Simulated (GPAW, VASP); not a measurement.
# Electron barrier of rhodium on n-type germanium from the Schottky–Mott rule, complete pinning and metal-induced gap states

## Problem

A metal contact to moderately doped n-type germanium passes current easily only if the electron barrier Φ, the height of the conduction edge above the Fermi level at the interface, is low. Rhodium has a high work function, which should make the barrier high if the metal has any say in it. The contact is taken as intimate, with no oxide between rhodium and diamond-type germanium.

| quantity | symbol | value | unit | origin |
| --- | --- | --- | --- | --- |
| work function of clean Rh(111) | φ_M | 5.154 | eV | computed [1] |
| electron affinity of Ge | χ | 4 | eV | measured [2] |
| electronic permittivity | ε_∞ | 16 | – | measured [3] |
| coefficient of the empirical rule 1/S − 1 = a(ε∞ − 1)² | a | 0.1 | – | model parameter: Mönch's fit to many semiconductors |
| Ge: mean over the 5 × 5 × 5 mesh of the highest valence band, one for each pair of atoms (spin partners together), from the valence edge | ε̄_v | −2.344 | eV | computed [4] |
| Ge: mean over that mesh of the lowest conduction band, counted alike | ε̄_c | 2.296 | eV | computed [4] |
| Ge: computed gap (indirect; the conduction minimum is the lowest level among the points that the run sampled, mesh or path) | E_g^calc | 0.7482 | eV | computed [4] |
| Ge: measured gap | E_g | 0.66 | eV | measured [5] |
| Ge: mean of the two highest valence bands for each pair of atoms, the other common choice | ε̄_v2 | −2.895 | eV | computed [4] |

[1] Computed: GPAW 26.7.0, PAW setups; slab in vacuum.

[2] Measured: a printed reference work on physical constants and properties of common semiconductors; electron affinity of the solid; 300 K; Depends on surface.

[3] Measured: a printed reference work on physical constants and properties of common semiconductors; dielectric constant; 300 K.

[4] Computed: VASP 6.6.1, plane waves and PAW, Kohn-Sham DFT, HSE06, spin-orbit coupling.

[5] Measured: "Temperature-dependent photoluminescence in Ge: experiment and theory" (2020, arXiv:2003.00143); 295 K; photoluminescence lineshape fit; high-purity double-side polished wafer, mounted strain-free; Evaluated from Varshni curve hand-adjusted to match PL lineshapes; room-temperature value, model dependent.

The band means and the computed gap come from a hybrid-functional calculation (HSE06) with spin-orbit coupling. Band energies are counted from the valence edge.

1. Find the charge-neutrality level of germanium and the barrier for complete pinning there. How much does the barrier change if two valence bands are averaged in place of one?
2. Find the barrier without any interface charge.
3. Find the slope parameter, then the electron and hole barriers with metal-induced gap states.
4. Compare the three electron barriers with experiment. Can a different pinning strength remove the disagreement?

## How the interface charge sets the barrier

Without interface charge the vacuum levels line up, which gives the Schottky–Mott rule:

Φ_SM = φ_M − χ

In a real contact the metal's wave functions tail into the germanium gap. These tails are built from valence and conduction states, and are neutral when filled to a level E_N. Complete pinning puts the Fermi level there:

Φ_N = E_g − E_N

Let the tails have a constant density D per area and energy, and a reach δ. If Φ exceeds Φ_N, the Fermi level lies below E_N and the tails carry the positive charge eD(Φ − Φ_N) per area. With its countercharge in the metal this forms a dipole that lowers the germanium bands. For an interface permittivity ε_i, and with the depletion charge neglected,

Φ = φ_M − χ − (e²Dδ/ε₀ε_i)(Φ − Φ_N)

Solving for Φ gives

Φ = Φ_N + S(Φ_SM − Φ_N), S = 1/(1 + e²Dδ/ε₀ε_i)

A smaller mean gap gives denser, longer tails and, in Penn's model, a larger ε∞ − 1. Strong pinning therefore goes with high permittivity. The quadratic form used here, 1/S − 1 = a(ε∞ − 1)², takes its coefficient from Mönch's fit to many semiconductors.

## The neutrality level

E_N is estimated as the middle of the zone-averaged direct gap. The conduction bands are first shifted rigidly to give the measured gap:

Δ_s = E_g − E_g^calc = 0.66 eV − 0.7482 eV = −0.0882 eV

E_N = ½(ε̄_v + ε̄_c + Δ_s) = ½(−2.344 + 2.296 − 0.0882) eV = −0.0681 eV

The level falls just inside the valence band. The pinned barrier is

Φ_N = 0.66 eV − (−0.0681 eV) = 0.728 eV

With two valence bands averaged it becomes

Φ_N′ = 0.66 eV − ½(−2.895 + 2.296 − 0.0882) eV = 1.00 eV

This choice alone moves the barrier by ½(2.895 − 2.344) eV = 0.28 eV.

## The limit without interface charge

Φ_SM = 5.154 eV − 4 eV = 1.15 eV

This barrier also exceeds the gap.

## The barrier with gap states

Germanium is nonpolar, so its measured dielectric constant can serve as the electronic permittivity:

S = 1/[1 + 0.1 × (16 − 1)²] = 0.0426

Φ_Bn = 0.728 eV + 0.0426 × (1.15 − 0.728) eV = 0.746 eV

Φ_Bp = E_g − Φ_Bn = 0.66 eV − 0.746 eV = −0.0860 eV

The negative hole barrier means that the model predicts no obstacle for holes.

An error of 0.3 eV in φ_M − χ, plausible for a polycrystalline film in place of a clean (111) face, moves Φ_Bn by only about 0.01 eV. The work function was computed with the PBE functional, not with the hybrid used for germanium. An error from that choice is likewise reduced by the factor S here, but enters Φ_SM in full. An error in E_N passes through almost whole, with the factor 1 − S.

| step | symbol | value | unit |
| --- | --- | --- | --- |
| Ge: rigid shift of the conduction bands that gives the measured gap | Δ_s | −0.0882 | eV |
| Ge: neutrality level over the valence edge | E_N | −0.0681 | eV |
| barrier for pinning at the neutrality level | Φ_N | 0.728 | eV |
| the same if two valence bands are averaged, to show the weight of that choice | Φ_N' | 1.00 | eV |
| Schottky-Mott barrier | Φ_SM | 1.15 | eV |
| slope parameter | S | 0.0426 | – |
| barrier with gap states | Φ_Bn | 0.746 | eV |
| hole barrier of the same contact | Φ_Bp | −0.0860 | eV |

## What the measured barrier decides

| quantity | estimate | reference | unit | estimate less reference |
| --- | --- | --- | --- | --- |
| electron barrier, gap-state model | 0.746 | 0.40 (a) | eV | +0.346 |
| Schottky-Mott rule | 1.15 | 0.40 (a) | eV | +0.750 |
| complete pinning | 0.728 | 0.40 (a) | eV | +0.328 |

(a) Measured: a printed reference work on Schottky barrier heights of metal-semiconductor junctions; electron barrier, Rh on n-type Ge; 300 K; metal contact on n-type semiconductor.

The reference is a tabulated measurement at 300 K. The Schottky–Mott rule overshoots it by 0.75 eV, the gap-state model by 0.35 eV and complete pinning by 0.33 eV. The last two differ by far less than the doubt in E_N, so the measurement cannot choose between them. It does speak clearly against the Schottky–Mott rule, whose overshoot of 0.75 eV is more than twice the error of 0.3 eV allowed above for φ_M − χ.

A different pinning strength cannot repair the model. For any S between 0 and 1 the barrier lies between 0.728 and 1.15 eV, and the measured value is below both. Either the neutrality level is too low, or this particular contact departs from the ideal one, or both.

The measured barrier puts the Fermi level 0.66 eV − 0.40 eV = 0.26 eV above the valence edge, whereas the estimate puts E_N below that edge. A barrier larger than the gap is not forbidden in principle; it would mean a degenerate hole layer at the germanium surface. The measured barrier, smaller than the gap, rules out such a layer here.

To remove the whole miss through E_N, the sum of the two band means would have to rise by about 0.7 eV. Both means were taken on a single coarse mesh, so the error that it brings is not known. The choice of bands has a weight comparable to the miss: a second valence band worsens the result, as shown, while a second conduction band would raise E_N, because it lies nowhere below the first. Adding both would partly cancel. The band average is thus only a rough guide to the neutrality level. It may be too low here, but nothing in the tables shows by how much.

The contact itself may account for as much of the miss, or for more. Many metals on n-type germanium pin the Fermi level closer to the valence edge than this rhodium contact does, so their barriers are higher and nearer to the estimate. Reaction with the metal, defects or surface preparation can shift a barrier by a tenth of an eV or more, and a downward shift here is a reasonable conjecture. A single measured barrier cannot divide the miss between E_N and the contact.

Rhodium's high work function therefore does not produce the high barrier that the Schottky–Mott rule demands. Strong pinning explains why the work function should matter little, though a single contact cannot test the slope S; that takes a series of metals. The model's absolute barrier is too uncertain for contact design.

## Range of validity

**Coupling.** The formula needs an intimate contact and a Fermi level inside the gap, where D is roughly constant. An insulating layer about a nanometre thick weakens the tails and moves the barrier towards the Schottky–Mott value, but adds tunnelling resistance and perhaps fixed charge. If the Fermi level enters the valence band, as the estimate has it here, holes add to the interface charge and the potential must be found self-consistently with their filling.

**Doping.** The depletion charge must stay small beside the charge that the tails can hold. Towards roughly 10¹⁹ cm⁻³ the depletion layer becomes so thin that tunnelling carries the current, and the barrier height alone no longer sets the resistance.

**Temperature.** The numbers apply near 300 K. With a rigid conduction-band shift, Φ_N follows half of any change in the gap. On cooling, thermal emission over the barrier gives way to tunnelling and to current through low-barrier patches.

**Size.** The germanium must be much thicker than the tails, which reach a few tenths of a nanometre, and thick enough to hold the depletion layer. In thinner films the far boundary shapes the potential, and in films of a few nanometres confinement also widens the gap.

Measured cost of this study's runs, whether or not they are used above, on shared hosts:

| program | run | level | formula | atoms | k-mesh | cutoff | hardware | runs | wall time |
| --- | --- | --- | --- | --- | --- | --- | --- | --- | --- |
| GPAW | relaxation | PBE | Rh | 7 | 13×13 | 400 eV | 1 thread of Intel Xeon Platinum 8488C (Sapphire Rapids) | 1 | 36 min |
| GPAW | whole script | PBE | Rh | 7 | 13×13 | 400 eV | 1 thread of Intel Xeon Platinum 8488C (Sapphire Rapids) | 1 | 12 min |
| GPAW | relaxation | PBE | Rh | 7 | 13×13 | 400 eV | 1 thread of Intel Xeon 6975P-C (Granite Rapids) | 1 | 27 min |
| GPAW | whole script | PBE | Rh | 7 | 13×13 | 400 eV | 1 thread of Intel Xeon 6975P-C (Granite Rapids) | 1 | 5.7 min |
| VASP | relaxation of atoms | LDA | Ge | 2 | 6×6×6 | 360 eV | 8 MPI ranks of Intel Xeon 6975P-C (Granite Rapids) | 1 | not given |
| VASP | SCF and bands | PBE | Ge | 2 | 6×6×6 | 360 eV | 8 MPI ranks of Intel Xeon 6975P-C (Granite Rapids) | 1 | not given |
| VASP | SCF and bands | r2SCAN | Ge | 2 | 6×6×6 | 360 eV | 8 MPI ranks of Intel Xeon 6975P-C (Granite Rapids) | 1 | not given |
| VASP | cell relaxation | LDA | Ge | 2 | 6×6×6 | 450 eV | 8 MPI ranks of Intel Xeon 6975P-C (Granite Rapids) | 2 | not given |
| VASP | SCF and bands | LDA | Ge | 2 | 6×6×6 | 360 eV | 8 MPI ranks of Intel Xeon 6975P-C (Granite Rapids) | 1 | not given |
| VASP | SCF and bands | r2SCAN, spin-orbit | Ge | 2 | 6×6×6 | 360 eV | 8 MPI ranks of Intel Xeon 6975P-C (Granite Rapids) | 1 | not given |
| VASP | SCF and bands | HSE06 | Ge | 2 | 5×5×5 | 360 eV | 8 MPI ranks of Intel Xeon 6975P-C (Granite Rapids) | 1 | not given |
| VASP | SCF and bands | HSE06, spin-orbit | Ge | 2 | 5×5×5 | 360 eV | 8 MPI ranks of Intel Xeon 6975P-C (Granite Rapids) | 1 | not given |

[Starting structures of one or more of these runs were taken from the Crystallography Open Database.]
